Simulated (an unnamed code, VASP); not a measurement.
# Zn4Ag3: VASP beside the unnamed code, part 2 of 2

Aim: how closely do two programs agree when they are given the same cell, functional and k mesh? The cell is taken from a series of runs on this material, whose earlier steps may have relaxed, scaled, displaced or heated it; both programs get it as it stands.

VASP 6.6.1 and the unnamed code.

So far: The starting structure; the unnamed code: single point, LDA.

## (3) VASP: single point, LDA

Level of this step: LDA; plane waves and PAW (Zn, Ag) (VASP).

The same cell, functional (in two slightly different forms), mesh and smearing now go to VASP, with its own data sets.

Lines of VASP's logs that name or quote its potential files are left out.

Input file INCAR:

```
SYSTEM = Zn4Ag3
PREC = Accurate
ENCUT = 400
EDIFF = 1E-06
NELM = 120
ISMEAR = -1
SIGMA = 0.05
LREAL = .FALSE.
ALGO = Normal
GGA = PW92
NBANDS = 188
LASPH = .TRUE.
LORBIT = 11
LWAVE = .FALSE.
LCHARG = .FALSE.
ISIF = 2
GGA_COMPAT = .FALSE.
KPAR = 4
```

Input file POSCAR:

```
Zn4Ag3
1.0
    6.3120000000      0.0000000000      0.0000000000
    0.0000000000      6.3120000000      0.0000000000
    0.0000000000      0.0000000000     25.4680000000
Zn Ag
16 12
Direct
    0.2500000000      0.2500000000      0.6719598992
    0.2500000000      0.7500000000      0.6719598992
    0.7500000000      0.2500000000      0.6719598992
    0.7500000000      0.7500000000      0.6719598992
    0.2500000000      0.2500000000      0.5619601070
    0.2500000000      0.7500000000      0.5619601070
    0.7500000000      0.2500000000      0.5619601070
    0.7500000000      0.7500000000      0.5619601070
    0.2500000000      0.2500000000      0.4380398930
    0.2500000000      0.7500000000      0.4380398930
    0.7500000000      0.2500000000      0.4380398930
    0.7500000000      0.7500000000      0.4380398930
    0.2500000000      0.2500000000      0.3280401008
    0.2500000000      0.7500000000      0.3280401008
    0.7500000000      0.2500000000      0.3280401008
    0.7500000000      0.7500000000      0.3280401008
    0.5000000000      0.5000000000      0.6211665195
    0.5000000000      0.0000000000      0.6211665195
    0.0000000000      0.5000000000      0.6211665195
    0.0000000000      0.0000000000      0.6211665195
    0.5000000000      0.5000000000      0.5000000000
    0.5000000000      0.0000000000      0.5000000000
    0.0000000000      0.5000000000      0.5000000000
    0.0000000000      0.0000000000      0.5000000000
    0.5000000000      0.5000000000      0.3788334805
    0.5000000000      0.0000000000      0.3788334805
    0.0000000000      0.5000000000      0.3788334805
    0.0000000000      0.0000000000      0.3788334805
```

Input file KPOINTS:

```
Automatic mesh
0
Gamma
6 6 1
0 0 0
```

The projector-augmented-wave data sets are Zn and Ag (LDA family, release 64).

Launch:

```sh
$ mpirun -np 4 vasp_std
```

Numbers of over 12 decimals in the logs are rounded to 6 here.

The log of the run:

```text
[banner, memory and clock lines left out]
running    4 mpi-ranks, on    1 nodes
 distrk:  each k-point on    1 cores,    4 groups
 distr:  one band on    1 cores,    1 groups

 POSCAR found type information on POSCAR ZnAg
 POSCAR found :  2 types and      28 ions
|                                                                             |
|               ----> ADVICE to this user running VASP <----                  |
|                                                                             |
|     You have a (more or less) 'large supercell' and for larger cells it     |
|     might be more efficient to use real-space projection operators.         |
|     Therefore, try LREAL= Auto in the INCAR file.                           |
|     Mind: For very accurate calculation, you might also keep the            |
|     reciprocal projection scheme (i.e. LREAL=.FALSE.).                      |
|                                                                             |

|                                                                             |
|               ----> ADVICE to this user running VASP <----                  |
|                                                                             |
|     You enforced a specific xc type in the INCAR file but a different       |
|     [... a line on the potential file left out ...]
|     I HOPE YOU KNOW WHAT YOU ARE DOING!                                     |
|                                                                             |

 LDA part: xc-table for (Slater(with rela. corr.)+PW92), standard interpolation
 POSCAR, INCAR and KPOINTS ok, starting setup
 FFT: planning ... GRIDC
 FFT: planning ... GRID_SOFT
 FFT: planning ... GRID
 WAVECAR not read
 entering main loop
       N       E                     dE             d eps       ncg     rms          rms(c)
DAV:   1     0.249931412079E+04    0.24993E+04   -0.13110E+05  3816   0.157E+03
DAV:   2     0.210986961737E+03   -0.22883E+04   -0.21898E+04  3760   0.415E+02
DAV:   3    -0.658076814920E+02   -0.27679E+03   -0.26860E+03  3968   0.158E+02
DAV:   4    -0.766086309630E+02   -0.10801E+02   -0.10636E+02  4112   0.340E+01
DAV:   5    -0.767662426113E+02   -0.15761E+00   -0.15714E+00  4304   0.294E+00    0.258E+01
DAV:   6    -0.700861206757E+02    0.66801E+01   -0.27179E+01  4096   0.215E+01    0.167E+01
DAV:   7    -0.696582593827E+02    0.42786E+00   -0.14002E+00  4392   0.797E+00    0.833E+00
DAV:   8    -0.695298574209E+02    0.12840E+00   -0.48043E-01  4028   0.336E+00    0.756E-01
DAV:   9    -0.695250390569E+02    0.48184E-02   -0.58949E-02  4192   0.253E+00    0.424E-01
DAV:  10    -0.695243335574E+02    0.70550E-03   -0.96821E-03  4544   0.961E-01    0.229E-01
DAV:  11    -0.695248385744E+02   -0.50502E-03   -0.44582E-03  3968   0.294E-01    0.891E-02
DAV:  12    -0.695250587498E+02   -0.22018E-03   -0.46225E-04  4116   0.259E-01    0.393E-02
DAV:  13    -0.695252725243E+02   -0.21377E-03   -0.21130E-04  4408   0.188E-01    0.175E-02
DAV:  14    -0.695255052757E+02   -0.23275E-03   -0.96564E-05  4576   0.500E-02    0.124E-02
[...]
DAV:  18    -0.695259800980E+02   -0.41019E-04   -0.38576E-06  2452   0.121E-02    0.161E-03
DAV:  19    -0.695259879671E+02   -0.78691E-05   -0.94190E-07  2384   0.334E-03    0.798E-04
DAV:  20    -0.695259959538E+02   -0.79867E-05   -0.47378E-07  2368   0.210E-03    0.815E-04
DAV:  21    -0.695260027367E+02   -0.67829E-05   -0.50387E-07  2408   0.323E-03    0.596E-04
DAV:  22    -0.695260063531E+02   -0.36164E-05   -0.26394E-07  2376   0.427E-03    0.114E-03
DAV:  23    -0.695260087266E+02   -0.23735E-05   -0.93325E-08  2312   0.244E-03    0.341E-04
DAV:  24    -0.695260108840E+02   -0.21574E-05   -0.59556E-08  2208   0.154E-03    0.200E-04
DAV:  25    -0.695260115101E+02   -0.62612E-06   -0.20011E-08  2220   0.653E-04
   1 F= -.69526012E+02 E0= -.69500087E+02  d E =-.518489E-01
```

Hardware: 4 MPI ranks of AMD EPYC 9R45 (Zen 5), shared host.

OUTCAR, selected parts (step 3):

```text
ion  position               nearest neighbor table
   1  0.250  0.250  0.672-  17 2.58  18 2.58  19 2.58  20 2.58   5 2.80
   2  0.250  0.750  0.672-  17 2.58  18 2.58  19 2.58  20 2.58   6 2.80
   3  0.750  0.250  0.672-  17 2.58  18 2.58  19 2.58  20 2.58   7 2.80
   4  0.750  0.750  0.672-  17 2.58  18 2.58  19 2.58  20 2.58   8 2.80
   5  0.250  0.250  0.562-  17 2.69  18 2.69  19 2.69  20 2.69  21 2.73  22 2.73  23 2.73  24 2.73
                             1 2.80
   6  0.250  0.750  0.562-  17 2.69  18 2.69  19 2.69  20 2.69  21 2.73  22 2.73  23 2.73  24 2.73
                             2 2.80
   7  0.750  0.250  0.562-  17 2.69  18 2.69  19 2.69  20 2.69  21 2.73  22 2.73  23 2.73  24 2.73
                             3 2.80
   8  0.750  0.750  0.562-  17 2.69  18 2.69  19 2.69  20 2.69  21 2.73  22 2.73  23 2.73  24 2.73
                             4 2.80
   9  0.250  0.250  0.438-  25 2.69  26 2.69  27 2.69  28 2.69  21 2.73  22 2.73  23 2.73  24 2.73
                            13 2.80
  10  0.250  0.750  0.438-  25 2.69  26 2.69  27 2.69  28 2.69  21 2.73  22 2.73  23 2.73  24 2.73
                            14 2.80
  11  0.750  0.250  0.438-  25 2.69  26 2.69  27 2.69  28 2.69  21 2.73  22 2.73  23 2.73  24 2.73
                            15 2.80
  12  0.750  0.750  0.438-  25 2.69  26 2.69  27 2.69  28 2.69  21 2.73  22 2.73  23 2.73  24 2.73
                            16 2.80
  13  0.250  0.250  0.328-  25 2.58  26 2.58  27 2.58  28 2.58   9 2.80
  14  0.250  0.750  0.328-  25 2.58  26 2.58  27 2.58  28 2.58  10 2.80
  15  0.750  0.250  0.328-  25 2.58  26 2.58  27 2.58  28 2.58  11 2.80
  16  0.750  0.750  0.328-  25 2.58  26 2.58  27 2.58  28 2.58  12 2.80
  17  0.500  0.500  0.621-   1 2.58   2 2.58   3 2.58   4 2.58   5 2.69   6 2.69   7 2.69   8 2.69
                            21 3.09  19 3.16  18 3.16  18 3.16  19 3.16
  18  0.500  0.000  0.621-   1 2.58   2 2.58   3 2.58   4 2.58   5 2.69   6 2.69   7 2.69   8 2.69
                            22 3.09  20 3.16  17 3.16  17 3.16  20 3.16
  19  0.000  0.500  0.621-   1 2.58   2 2.58   3 2.58   4 2.58   5 2.69   6 2.69   7 2.69   8 2.69
                            23 3.09  20 3.16  17 3.16  20 3.16  17 3.16
  20  0.000  0.000  0.621-   1 2.58   2 2.58   3 2.58   4 2.58   5 2.69   6 2.69   7 2.69   8 2.69
                            24 3.09  19 3.16  18 3.16  19 3.16  18 3.16
  21  0.500  0.500  0.500-   5 2.73   6 2.73   7 2.73   8 2.73   9 2.73  10 2.73  11 2.73  12 2.73
                            17 3.09  25 3.09  23 3.16  22 3.16  22 3.16  23 3.16
  22  0.500  0.000  0.500-   5 2.73   6 2.73   7 2.73   8 2.73   9 2.73  10 2.73  11 2.73  12 2.73
                            18 3.09  26 3.09  24 3.16  21 3.16  21 3.16  24 3.16
  23  0.000  0.500  0.500-   5 2.73   6 2.73   7 2.73   8 2.73   9 2.73  10 2.73  11 2.73  12 2.73
                            19 3.09  27 3.09  24 3.16  21 3.16  24 3.16  21 3.16
  24  0.000  0.000  0.500-   5 2.73   6 2.73   7 2.73   8 2.73   9 2.73  10 2.73  11 2.73  12 2.73
                            20 3.09  28 3.09  23 3.16  22 3.16  23 3.16  22 3.16
  25  0.500  0.500  0.379-  13 2.58  14 2.58  15 2.58  16 2.58   9 2.69  10 2.69  11 2.69  12 2.69
                            21 3.09  26 3.16  27 3.16  26 3.16  27 3.16
  26  0.500  0.000  0.379-  13 2.58  14 2.58  15 2.58  16 2.58   9 2.69  10 2.69  11 2.69  12 2.69
                            22 3.09  25 3.16  28 3.16  25 3.16  28 3.16
  27  0.000  0.500  0.379-  13 2.58  14 2.58  15 2.58  16 2.58   9 2.69  10 2.69  11 2.69  12 2.69
                            23 3.09  25 3.16  28 3.16  28 3.16  25 3.16
  28  0.000  0.000  0.379-  13 2.58  14 2.58  15 2.58  16 2.58   9 2.69  10 2.69  11 2.69  12 2.69
                            24 3.09  26 3.16  27 3.16  27 3.16  26 3.16

  LATTYP: Found a simple tetragonal cell.
 ALAT       =     6.3120000000
 C/A-ratio  =     4.0348542459

 Subroutine GETGRP returns: Found 16 space group operations
 (whereof 16 operations were pure point group operations)

The static configuration has the point symmetry D_4h.

 Found     10 irreducible k-points:

   k-points           NKPTS =     10   k-points in BZ     NKDIM =     10   number of bands    NBANDS=    188

   dimension x,y,z NGX =    42 NGY =   42 NGZ =  168
   dimension x,y,z NGXF=    84 NGYF=   84 NGZF=  336

   ENCUT  =  400.0 eV  29.40 Ry    5.42 a.u.  10.29 10.29 41.53*2*pi/ulx,y,z

   NELECT =     324.0000    total number of electrons

 k-points in reciprocal lattice and weights: Automatic mesh
   0.00000000  0.00000000  0.00000000       0.028
   0.16666667  0.00000000  0.00000000       0.111
   0.33333333  0.00000000  0.00000000       0.111
   0.50000000  0.00000000  0.00000000       0.056
   0.16666667  0.16666667  0.00000000       0.111
   0.33333333  0.16666667  0.00000000       0.222
   0.50000000  0.16666667  0.00000000       0.111
   0.33333333  0.33333333  0.00000000       0.111
   0.50000000  0.33333333  0.00000000       0.111
   0.50000000  0.50000000  0.00000000       0.028

 average (electrostatic) potential at core
       1 -40.5852       2 -40.5852       3 -40.5852       4 -40.5852       5 -40.7065
       6 -40.7065       7 -40.7065       8 -40.7065       9 -40.7065      10 -40.7065
      11 -40.7065      12 -40.7065      13 -40.5852      14 -40.5852      15 -40.5852
      16 -40.5852      17 -80.1674      18 -80.1674      19 -80.1674      20 -80.1674
      21 -79.8589      22 -79.8589      23 -79.8589      24 -79.8589      25 -80.1674
      26 -80.1674      27 -80.1674      28 -80.1674

 E-fermi :   0.2000

 k-point     1 :       0.0000    0.0000    0.0000
  band No.  band energies     occupation
    ...
    159      -1.3162      2.00000
    160      -0.9265      2.00000
    161      -0.9265      2.00000
    162      -0.1511      1.99822
    163      -0.1511      1.99822
    164       0.4574      0.01155
    165       0.5804      0.00099
    166       0.5804      0.00099
    167       1.1013      0.00000
    168       1.1013      0.00000
    ...

 k-point     2 :       0.1667    0.0000    0.0000
  band No.  band energies     occupation
    ...
    159      -1.2599      2.00000
    160      -0.7242      2.00000
    161      -0.6723      2.00000
    162      -0.6080      2.00000
    163      -0.5234      2.00000
    164       0.5592      0.00152
    165       0.6411      0.00029
    166       0.8407      0.00001
    167       0.9082      0.00000
    168       1.2156      0.00000
    ...

 k-point     3 :       0.3333    0.0000    0.0000
  band No.  band energies     occupation
    ...
    160      -0.6928      2.00000
    161      -0.2697      1.99983
    162      -0.1129      1.99617
    163      -0.0558      1.98806
    164      -0.0008      1.96458
    165       0.5597      0.00150
    166       0.8101      0.00001
    167       0.8476      0.00000
    168       1.3365      0.00000
    169       1.5257      0.00000
    ...

  Total      -10.9133378    -10.9133378     -6.4820085      0.0000000      0.0000000      0.0000000
  in kB      -17.2321457    -17.2321457    -10.2350827      0.0000000      0.0000000      0.0000000
  external PRESSURE =     -14.8997914 kB  Pullay stress =       0.0000000 kB

  energy-cutoff  :      400.00
  volume of cell :     1014.68
      direct lattice vectors                 reciprocal lattice vectors
     6.312000000  0.000000000  0.000000000     0.158428390  0.000000000  0.000000000
     0.000000000  6.312000000  0.000000000     0.000000000  0.158428390  0.000000000
     0.000000000  0.000000000 25.468000000     0.000000000  0.000000000  0.039264960

 POSITION                                       TOTAL-FORCE (eV/Angst)
 -----------------------------------------------------------------------------------
      1.57800      1.57800     17.11347         0.000000      0.000000      0.008337
      1.57800      4.73400     17.11347        -0.000000     -0.000000      0.008337
      4.73400      1.57800     17.11347        -0.000000     -0.000000      0.008337
      4.73400      4.73400     17.11347        -0.000000     -0.000000      0.008337
      1.57800      1.57800     14.31200        -0.000000      0.000000     -0.438429
      1.57800      4.73400     14.31200        -0.000000      0.000000     -0.438429
      4.73400      1.57800     14.31200         0.000000      0.000000     -0.438429
      4.73400      4.73400     14.31200        -0.000000      0.000000     -0.438429
      1.57800      1.57800     11.15600        -0.000000      0.000000      0.438429
      1.57800      4.73400     11.15600        -0.000000      0.000000      0.438429
      4.73400      1.57800     11.15600        -0.000000     -0.000000      0.438429
      4.73400      4.73400     11.15600         0.000000      0.000000      0.438429
      1.57800      1.57800      8.35453         0.000000     -0.000000     -0.008337
      1.57800      4.73400      8.35453         0.000000     -0.000000     -0.008337
      4.73400      1.57800      8.35453        -0.000000     -0.000000     -0.008337
      4.73400      4.73400      8.35453         0.000000     -0.000000     -0.008337
      3.15600      3.15600     15.81987        -0.000000      0.000000      0.004036
      3.15600      0.00000     15.81987         0.000000     -0.000000      0.004036
      0.00000      3.15600     15.81987        -0.000000      0.000000      0.004036
      0.00000      0.00000     15.81987        -0.000000      0.000000      0.004036
      3.15600      3.15600     12.73400        -0.000000      0.000000      0.000000
      3.15600      0.00000     12.73400        -0.000000      0.000000      0.000000
      0.00000      3.15600     12.73400        -0.000000      0.000000      0.000000
      0.00000      0.00000     12.73400        -0.000000      0.000000      0.000000
      3.15600      3.15600      9.64813        -0.000000      0.000000     -0.004036
      3.15600      0.00000      9.64813        -0.000000      0.000000     -0.004036
      0.00000      3.15600      9.64813         0.000000      0.000000     -0.004036
      0.00000      0.00000      9.64813         0.000000      0.000000     -0.004036
 -----------------------------------------------------------------------------------
    total drift:                                0.000000      0.000000      0.000000

  FREE ENERGIE OF THE ION-ELECTRON SYSTEM (eV)
  ---------------------------------------------------
  free  energy   TOTEN  =       -69.5260115101 eV

  energy  without entropy=      -69.4741626050  energy(sigma->0) =      -69.50008706

 total charge
# of ion       s       p       d       tot
------------------------------------------
    1        0.626   0.361   9.748  10.735
    2        0.626   0.361   9.748  10.735
    3        0.626   0.361   9.748  10.735
    4        0.626   0.361   9.748  10.735
    5        0.570   0.457   9.747  10.774
    6        0.570   0.457   9.747  10.774
    7        0.570   0.457   9.747  10.774
    8        0.570   0.457   9.747  10.774
    9        0.570   0.457   9.747  10.774
   10        0.570   0.457   9.747  10.774
   11        0.570   0.457   9.747  10.774
   12        0.570   0.457   9.747  10.774
   13        0.626   0.361   9.748  10.735
   14        0.626   0.361   9.748  10.735
   15        0.626   0.361   9.748  10.735
   16        0.626   0.361   9.748  10.735
   17        0.483   0.436   9.104  10.023
   18        0.483   0.436   9.104  10.023
   19        0.483   0.436   9.104  10.023
   20        0.483   0.436   9.104  10.023
   21        0.446   0.372   9.117   9.935
   22        0.446   0.372   9.117   9.935
   23        0.446   0.372   9.117   9.935
   24        0.446   0.372   9.117   9.935
   25        0.483   0.436   9.104  10.023
   26        0.483   0.436   9.104  10.023
   27        0.483   0.436   9.104  10.023
   28        0.483   0.436   9.104  10.023
--------------------------------------------------
tot         15.215  11.517 265.263 291.995

[... 3 further parts left out ...]
```

## (4) Differences

Known differences besides the potentials themselves: the data sets hold 420 valence electrons in the unnamed code (on its default PAW (the set named soft_2) files) and 324 in VASP; the cutoff is 420 eV in the unnamed code and 400 eV in VASP; VASP's log shows a relativistic correction to its local exchange, the unnamed code's none. Total energies have different zeros and are not compared.

Forces on 10 of the 28 atoms, those with the largest forces and the largest differences (eV/Å; atoms numbered as in POSCAR):

```
atom       unnamed x, y, z          VASP x, y, z
 Zn2  0.000, 0.000, -0.021   0.000, 0.000, 0.008
 Zn5  0.000, 0.000, -0.432  0.000, 0.000, -0.438
 Zn6  0.000, 0.000, -0.432  0.000, 0.000, -0.438
 Zn7  0.000, 0.000, -0.432  0.000, 0.000, -0.438
 Zn8  0.000, 0.000, -0.432  0.000, 0.000, -0.438
Zn10   0.000, 0.000, 0.432   0.000, 0.000, 0.438
Zn11   0.000, 0.000, 0.432   0.000, 0.000, 0.438
Zn12   0.000, 0.000, 0.432   0.000, 0.000, 0.438
Zn13   0.000, 0.000, 0.021  0.000, 0.000, -0.008
Zn14   0.000, 0.000, 0.021  0.000, 0.000, -0.008
```

The forces differ by 9.4 meV/Å r.m.s., which is 6.9 % of the r.m.s. force of 0.135 eV/Å (both taken over all components). Where the cell holds vacuum, a pressure given here is an average over it and none of the material.

## (5) What came out

| Property | Result |
| --- | --- |
| r.m.s. force difference (single point, LDA) | 9.4 meV/Å |

The r.m.s. force difference is 9.4 meV/Å (single point, LDA), within the 12 meV/Å picked in this series as the mark of a large difference. The data sets hold unlike numbers of valence electrons (420 in the unnamed code and 324 in VASP), so part of the differences may come from the potentials. How closely two codes agree says nothing of how well the functional describes the real material.

[Lines on the potential files, build, host, timing and source positions are cut from VASP's logs without a mark.]

[Logs are printed without paths, hosts, clocks, repeated set-up lines and the standing remarks that a program may print on its own settings, such as how far it seeks lower states.]

[Hosts, paths, dates, database ids (printed as entryN), source tags and the programs' standing remarks are cut or masked in the printed files.]

[VASP runs that did not converge can be left out without a line of their own.]
